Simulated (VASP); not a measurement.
# ZnSn3 (Fm-3m) in VASP: single point with r2SCAN+D4

Aim: the single point of ZnSn3 with r2SCAN+D4.

Program: VASP 6.6.1. These are calculated values, not measurements. Logs are shortened: lines on timing, memory, paths and dates and some standing lists are left out, and cuts for length are marked.

## (1) The cell of the first run

Symmetry: Fm-3m, No. 225, cubic system. Conventional cell: a = 7.401 Å, b = 7.401 Å, c = 7.401 Å, α = 90.00°, β = 90.00°, γ = 90.00°. Within 4.2 Å of Zn (site symmetry m-3m) lie 14 Sn at 3.20 to 3.70 Å. Within 4.2 Å of Sn (site symmetry -43m) lie 4 Zn at 3.20 Å and 10 Sn at 3.20 to 3.70 Å. Within 4.2 Å of Sn (site symmetry m-3m) lie 8 Sn at 3.20 Å and 6 Zn at 3.70 Å.

## (2) Single point, r2SCAN+D4

Input file POSCAR:

```
ZnSn3
1.0
    0.0000000000      3.7006940000      3.7006940000
    3.7006940000      0.0000000000      3.7006940000
    3.7006940000      3.7006940000      0.0000000000
Zn Sn
1 3
Direct
    0.0000000000      0.0000000000      0.0000000000
    0.2500000000      0.2500000000      0.2500000000
    0.7500000000      0.7500000000      0.7500000000
    0.5000000000      0.5000000000      0.5000000000
```

Input file INCAR.step1:

```
PREC = Accurate
ENCUT = 520
ISMEAR = 1
SIGMA = 0.1
LREAL = False
LASPH = True
NELM = 80
NBANDS = 35
GGA = PE
ALGO = Normal
EDIFF = 1E-4
LWAVE = True
LCHARG = False
```

Input file INCAR.step2:

```
PREC = Accurate
ENCUT = 520
EDIFF = 1E-6
ISMEAR = 1
SIGMA = 0.1
LREAL = False
LASPH = True
NELM = 80
ALGO = Normal
ISIF = 2
LWAVE = False
LCHARG = True
METAGGA = R2SCAN
LMIXTAU = True
IVDW = 13
VDW_S6 = 1.0
VDW_S8 = 0.6018749
VDW_A1 = 0.51559235
VDW_A2 = 5.77342911
LELF = True
LVHAR = True
NBANDS = 35
ISTART = 1
```

Input file KPOINTS:

```
Automatic mesh
0
Gamma
  5 5 5
```

Potentials or basis: VASP PAW PBE potentials, release 64 (Zn, Sn_d).

Run with:

```console
$ cat potpaw_PBE.64/Zn/POTCAR potpaw_PBE.64/Sn_d/POTCAR > POTCAR
$ cp INCAR.step1 INCAR
$ mpirun -np 1 vasp_std > vasp.out
$ cp INCAR.step2 INCAR
$ mpirun -np 1 vasp_std > vasp.out
```

OUTCAR:

```text
PREC = Accurate
   ENCUT = 520
   EDIFF = 1E-6
   ISMEAR = 1
   LREAL = False
   LASPH = True
   NELM = 80
   ISIF = 2
   METAGGA = R2SCAN
   IVDW = 13
   ISTART = 1

 ion  position               nearest neighbor table
   1  0.000  0.000  0.000-   3 3.20   3 3.20   3 3.20   2 3.20   3 3.20   2 3.20   2 3.20   2 3.20

   2  0.250  0.250  0.250-   1 3.20   1 3.20   1 3.20   1 3.20   4 3.20   4 3.20   4 3.20   4 3.20
                             3 3.70   3 3.70   3 3.70   3 3.70   3 3.70   3 3.70
   3  0.750  0.750  0.750-   4 3.20   4 3.20   4 3.20   1 3.20   4 3.20   1 3.20   1 3.20   1 3.20
                             2 3.70   2 3.70   2 3.70   2 3.70   2 3.70   2 3.70
   4  0.500  0.500  0.500-   2 3.20   2 3.20   2 3.20   2 3.20   3 3.20   3 3.20   3 3.20   3 3.20

  LATTYP: Found a face centered cubic cell.
 ALAT       =     7.4013880000

  Lattice vectors:

 A1 = (   0.0000000000,   3.7006940000,   3.7006940000)
 A2 = (   3.7006940000,   0.0000000000,   3.7006940000)
 A3 = (   3.7006940000,   3.7006940000,   0.0000000000)

Analysis of symmetry for initial positions (statically):
=====================================================================
 Subroutine PRICEL returns:
 Original cell was already a primitive cell.

 Routine SETGRP: Setting up the symmetry group for a
 face centered cubic supercell.

 Subroutine GETGRP returns: Found 48 space group operations
 (whereof 48 operations were pure point group operations)
 out of a pool of 48 trial point group operations.

The static configuration has the point symmetry O_h .

Analysis of symmetry for dynamics (positions and initial velocities):
=====================================================================
 Subroutine PRICEL returns:
 Original cell was already a primitive cell.

 Routine SETGRP: Setting up the symmetry group for a
 face centered cubic supercell.

 Subroutine GETGRP returns: Found 48 space group operations
 (whereof 48 operations were pure point group operations)
 out of a pool of 48 trial point group operations.

The dynamic configuration has the point symmetry O_h .

 Subroutine INISYM returns: Found 48 space group operations
 (whereof 48 operations are pure point group operations),
 and found     1 'primitive' translations

----------------------------------------------------------------------------------------

                                     Primitive cell

  volume of cell :     101.3630

  direct lattice vectors                    reciprocal lattice vectors
     0.000000000  3.700694000  3.700694000    -0.135109793  0.135109793  0.135109793
     3.700694000  0.000000000  3.700694000     0.135109793 -0.135109793  0.135109793
     3.700694000  3.700694000  0.000000000     0.135109793  0.135109793 -0.135109793

  length of vectors
     5.233571645  5.233571645  5.233571645     0.234017026  0.234017026  0.234017026

  position of ions in fractional coordinates (direct lattice)
     0.000000000  0.000000000  0.000000000
     0.250000000  0.250000000  0.250000000
     0.750000000  0.750000000  0.750000000
     0.500000000  0.500000000  0.500000000

  ion indices of the primitive-cell ions
   primitive index   ion index
                 1           1
                 2           2
                 3           3
                 4           4

----------------------------------------------------------------------------------------

 KPOINTS: Automatic mesh

Automatic generation of k-mesh.
 Grid dimensions read from file:
 generate k-points for:    5    5    5

 Generating k-lattice:

  Cartesian coordinates                     Fractional coordinates (reciprocal lattice)
    -0.027021959  0.027021959  0.027021959     0.200000000  0.000000000  0.000000000
     0.027021959 -0.027021959  0.027021959     0.000000000  0.200000000  0.000000000
     0.027021959  0.027021959 -0.027021959     0.000000000  0.000000000  0.200000000

  Length of vectors
     0.046803405  0.046803405  0.046803405

  Shift w.r.t. Gamma in fractional coordinates (k-lattice)
     0.000000000  0.000000000  0.000000000

 Subroutine IBZKPT returns following result:
 ===========================================

 Found     10 irreducible k-points:

 Following reciprocal coordinates:
            Coordinates               Weight
  0.000000  0.000000  0.000000      1.000000
  0.200000  0.000000  0.000000      8.000000
  0.400000  0.000000  0.000000      8.000000
  0.200000  0.200000  0.000000      6.000000
  0.400000  0.200000  0.000000     24.000000
 -0.400000  0.200000  0.000000     24.000000
 -0.200000  0.200000  0.000000     12.000000
  0.400000  0.400000  0.000000      6.000000
 -0.400000  0.400000  0.000000     12.000000
 -0.400000  0.400000  0.200000     24.000000
   k-points           NKPTS =     10   k-points in BZ     NKDIM =     10   number of bands    NBANDS=     35
   number of dos      NEDOS =    301   number of ions     NIONS =      4
   total plane-waves  NPLWV =  64000
   dimension x,y,z NGX =    40 NGY =   40 NGZ =   40
   dimension x,y,z NGXF=    80 NGYF=   80 NGZF=   80
   ions per type =               1   3
   NGX,Y,Z   is equivalent  to a cutoff of  12.71, 12.71, 12.71 a.u.
   NGXF,Y,Z  is equivalent  to a cutoff of  25.41, 25.41, 25.41 a.u.
 SYSTEM =  unknown system
   PREC   = accura    normal or accurate (medium, high low for compatibility)
   ISTART =      1    job   : 0-new  1-cont  2-samecut
   ICHARG =      0    charge: 1-file 2-atom 10-const
   ISPIN  =      1    spin polarized calculation?
   LNONCOLLINEAR =      F non collinear calculations
   LSORBIT =      F    spin-orbit coupling
   LASPH  =      T    aspherical Exc in radial PAW
   ENCUT  =  520.0 eV  38.22 Ry    6.18 a.u.   9.73  9.73  9.73*2*pi/ulx,y,z
   NELM   =     80;   NELMIN=  2; NELMDL=  0     # of ELM steps
   EDIFF  = 0.1E-05   stopping-criterion for ELM
   LREAL  =      F    real-space projection
   EDIFFG = 0.1E-04   stopping-criterion for IOM
   NSW    =      0    number of steps for IOM
   IBRION =     -1    ionic relax: 0-MD 1-quasi-New 2-CG
   NFREE  =      0    steps in history (QN), initial steepest desc. (CG)
   ISIF   =      2    stress and relaxation
   ISYM   =      2    0-nonsym 1-usesym 2-fastsym
   POTIM  = 0.5000    time-step for ionic-motion
   TEBEG  =    0.0;   TEEND  =   0.0 temperature during run
   PSTRESS=    0.0 pullay stress
   NELECT =      54.0000    total number of electrons
   NUPDOWN=      -1.0000    fix difference up-down
   EMIN   =  10.00;   EMAX   =-10.00  energy-range for DOS
   EFERMI =   0.00;   METHOD = LEGACY
   ISMEAR =     1;   SIGMA  =   0.10  broadening in eV -4-tet -1-fermi 0-gaus
   EFERMI_NEDOS =   21; number of points for ismear=-14 and -15
   IALGO  =     38    algorithm
   IMIX   =      4    mixing-type and parameters
     AMIX     =   0.40;   BMIX     =  1.00
     AMIX_MAG =   1.60;   BMIX_MAG =  1.00
  volume/ion in A,a.u.               =      25.34       171.01
  Fermi-wavevector in a.u.,A,eV,Ry     =   1.327128  2.507909 23.963527  1.761270
  Thomas-Fermi vector in A             =   2.456464
   LORBIT       =      0    0 simple, 1 ext, 2 COOP (PROOUT), +10 PAW based schemes
   METAGGA = R2SCAN    functional components
   LHFCALC =     F    Hartree Fock is set to
   AEXX    =    0.0000 exact exchange contribution
   IVDW    =    13    specifies the selected vdW correction
   LEPSILON=     F    determine dielectric tensor
   LRPA    =     F    only Hartree local field effects (RPA)
 non-spin polarized calculation
 Methfessel and Paxton  Order N= 1 SIGMA  =   0.10
  energy-cutoff  :      520.00
  volume of cell :      101.36
 maximum number of plane-waves:      2746
   NGX = 19   NGY = 19   NGZ = 19

 number of electron      54.0000001 magnetization

 Free energy of the ion-electron system (eV)
  ---------------------------------------------------
  ext. energy  EPLUGINS =         0.00000000
  ---------------------------------------------------
  free energy    TOTEN  =       -82.14650847 eV

  energy without entropy =      -82.14125423  energy(sigma->0) =      -82.14475706

 E-fermi :   6.8492     XC(G=0): -11.2185

 val. band max:        6.4731097594   @ k =  -0.2000   0.2000   0.0000
 cond. band min:       6.8590802759   @ k =  -0.4000   0.2000   0.0000
 fundamental gap:      0.3859705166
 Fermi energy:         6.8491838135

 k-point     1 :       0.0000    0.0000    0.0000
  band No.  band energies     occupation
      1     -15.5223      2.00000
      2     -15.5223      2.00000
      3     -15.5136      2.00000
      4     -15.5135      2.00000
      5     -15.5135      2.00000
      6     -15.4612      2.00000
[... 27 lines left out ...]
     34      11.6280      0.00000
     35      11.6280      0.00000

 k-point     2 :       0.2000    0.0000    0.0000
  band No.  band energies     occupation
      1     -15.5261      2.00000
      2     -15.5261      2.00000
      3     -15.5228      2.00000
      4     -15.5072      2.00000
      5     -15.5072      2.00000
      6     -15.4518      2.00000
[... 27 lines left out ...]
     34      12.9826      0.00000
     35      12.9826      0.00000

 k-point     3 :       0.4000    0.0000    0.0000
  band No.  band energies     occupation
      1     -15.5417      2.00000
      2     -15.5417      2.00000
      3     -15.5155      2.00000
      4     -15.4717      2.00000
      5     -15.4717      2.00000
      6     -15.4404      2.00000
[... 27 lines left out ...]
     34      12.7214      0.00000
     35      12.7215      0.00000

 k-point     4 :       0.2000    0.2000    0.0000
  band No.  band energies     occupation
      1     -15.5360      2.00000
      2     -15.5360      2.00000
      3     -15.5087      2.00000
      4     -15.5017      2.00000
      5     -15.5011      2.00000
      6     -15.4617      2.00000
[... 27 lines left out ...]
     34      12.0056      0.00000
     35      14.5294      0.00000

 k-point     5 :       0.4000    0.2000    0.0000
  band No.  band energies     occupation
      1     -15.5461      2.00000
      2     -15.5408      2.00000
      3     -15.5073      2.00000
      4     -15.4850      2.00000
      5     -15.4835      2.00000
      6     -15.4439      2.00000
[... 27 lines left out ...]
     34      12.4675      0.00000
     35      12.9403      0.00000

 k-point     6 :      -0.4000    0.2000    0.0000
  band No.  band energies     occupation
      1     -15.5444      2.00000
      2     -15.5381      2.00000
      3     -15.5184      2.00000
      4     -15.4712      2.00000
      5     -15.4622      2.00000
      6     -15.4463      2.00000
[... 27 lines left out ...]
     34      13.3904      0.00000
     35      13.4815      0.00000

 k-point     7 :      -0.2000    0.2000    0.0000
  band No.  band energies     occupation
      1     -15.5415      2.00000
      2     -15.5309      2.00000
      3     -15.5203      2.00000
      4     -15.4929      2.00000
      5     -15.4848      2.00000
      6     -15.4501      2.00000
[... 27 lines left out ...]
     34      11.9432      0.00000
     35      14.4258      0.00000

 k-point     8 :       0.4000    0.4000    0.0000
  band No.  band energies     occupation
      1     -15.5512      2.00000
      2     -15.5512      2.00000
      3     -15.4949      2.00000
      4     -15.4871      2.00000
      5     -15.4793      2.00000
      6     -15.4361      2.00000
[... 27 lines left out ...]
     34      12.4367      0.00000
     35      12.9065      0.00000

 k-point     9 :      -0.4000    0.4000    0.0000
  band No.  band energies     occupation
      1     -15.5508      2.00000
      2     -15.5428      2.00000
      3     -15.5068      2.00000
      4     -15.4868      2.00000
      5     -15.4622      2.00000
      6     -15.4472      2.00000
[... 27 lines left out ...]
     34      13.3385      0.00000
     35      13.5498      0.00000

 k-point    10 :      -0.4000    0.4000    0.2000
  band No.  band energies     occupation
      1     -15.5467      2.00000
      2     -15.5382      2.00000
      3     -15.5158      2.00000
      4     -15.4794      2.00000
      5     -15.4670      2.00000
      6     -15.4505      2.00000
[... 27 lines left out ...]
     34      13.6139      0.00000
     35      13.6827      0.00000

------------------------ aborting loop because EDIFF is reached ----------------------------------------

  DFT-D4 for vdW energy calculation

  Edisp (eV):   -0.51155

  FORCE on cell =-STRESS in cart. coord.  units (eV):
  Direction    XX          YY          ZZ          XY          YZ          ZX
  --------------------------------------------------------------------------------------
  -------------------------------------------------------------------------------------
  Total      -1.49047    -1.49047    -1.49047     0.00000     0.00000     0.00000
  in kB     -23.55882   -23.55882   -23.55882     0.00000     0.00000     0.00000
  external pressure =      -23.56 kB  Pullay stress =        0.00 kB

 VOLUME and BASIS-vectors are now :
 -----------------------------------------------------------------------------
  energy-cutoff  :      520.00
  volume of cell :      101.36
      direct lattice vectors                 reciprocal lattice vectors
     0.000000000  3.700694000  3.700694000    -0.135109793  0.135109793  0.135109793
     3.700694000  0.000000000  3.700694000     0.135109793 -0.135109793  0.135109793
     3.700694000  3.700694000  0.000000000     0.135109793  0.135109793 -0.135109793

 POSITION                                       TOTAL-FORCE (eV/Angst)
 -----------------------------------------------------------------------------------
      0.00000      0.00000      0.00000        -0.000000     -0.000000     -0.000000
      1.85035      1.85035      1.85035        -0.000000     -0.000000     -0.000000
      5.55104      5.55104      5.55104         0.000000      0.000000      0.000000
      3.70069      3.70069      3.70069        -0.000000     -0.000000      0.000000
 -----------------------------------------------------------------------------------
    total drift:                               -0.000000      0.000000      0.000000

  FREE ENERGIE OF THE ION-ELECTRON SYSTEM (eV)
  ---------------------------------------------------
  free  energy   TOTEN  =       -82.6580539064 eV

  energy  without entropy=      -82.6527996654  energy(sigma->0) =      -82.65630249
```

Run time: 2.6 min. Hardware: 1 thread of Intel Xeon Platinum 8259CL at 2.50GHz (Skylake/Cascade Lake), shared host; peak memory 0.27 GiB.

Results:

| Property | Result |
| --- | --- |
| Free energy | -82.6581 eV |
| Pressure | -2.4 GPa |
| Band gap on the k mesh | zero (band 27 reaches 9.09 eV, above the bottom of band 28 at 5.54 eV) |
| Dispersion energy per atom | -0.128 eV |

Caveat: the PAW data sets were made with another functional, which shifts forces and pressure a little; spin-orbit coupling is left out, which moves the levels of the heavy elements; pairwise dispersion overbinds metals, which lowers pressure and volume.
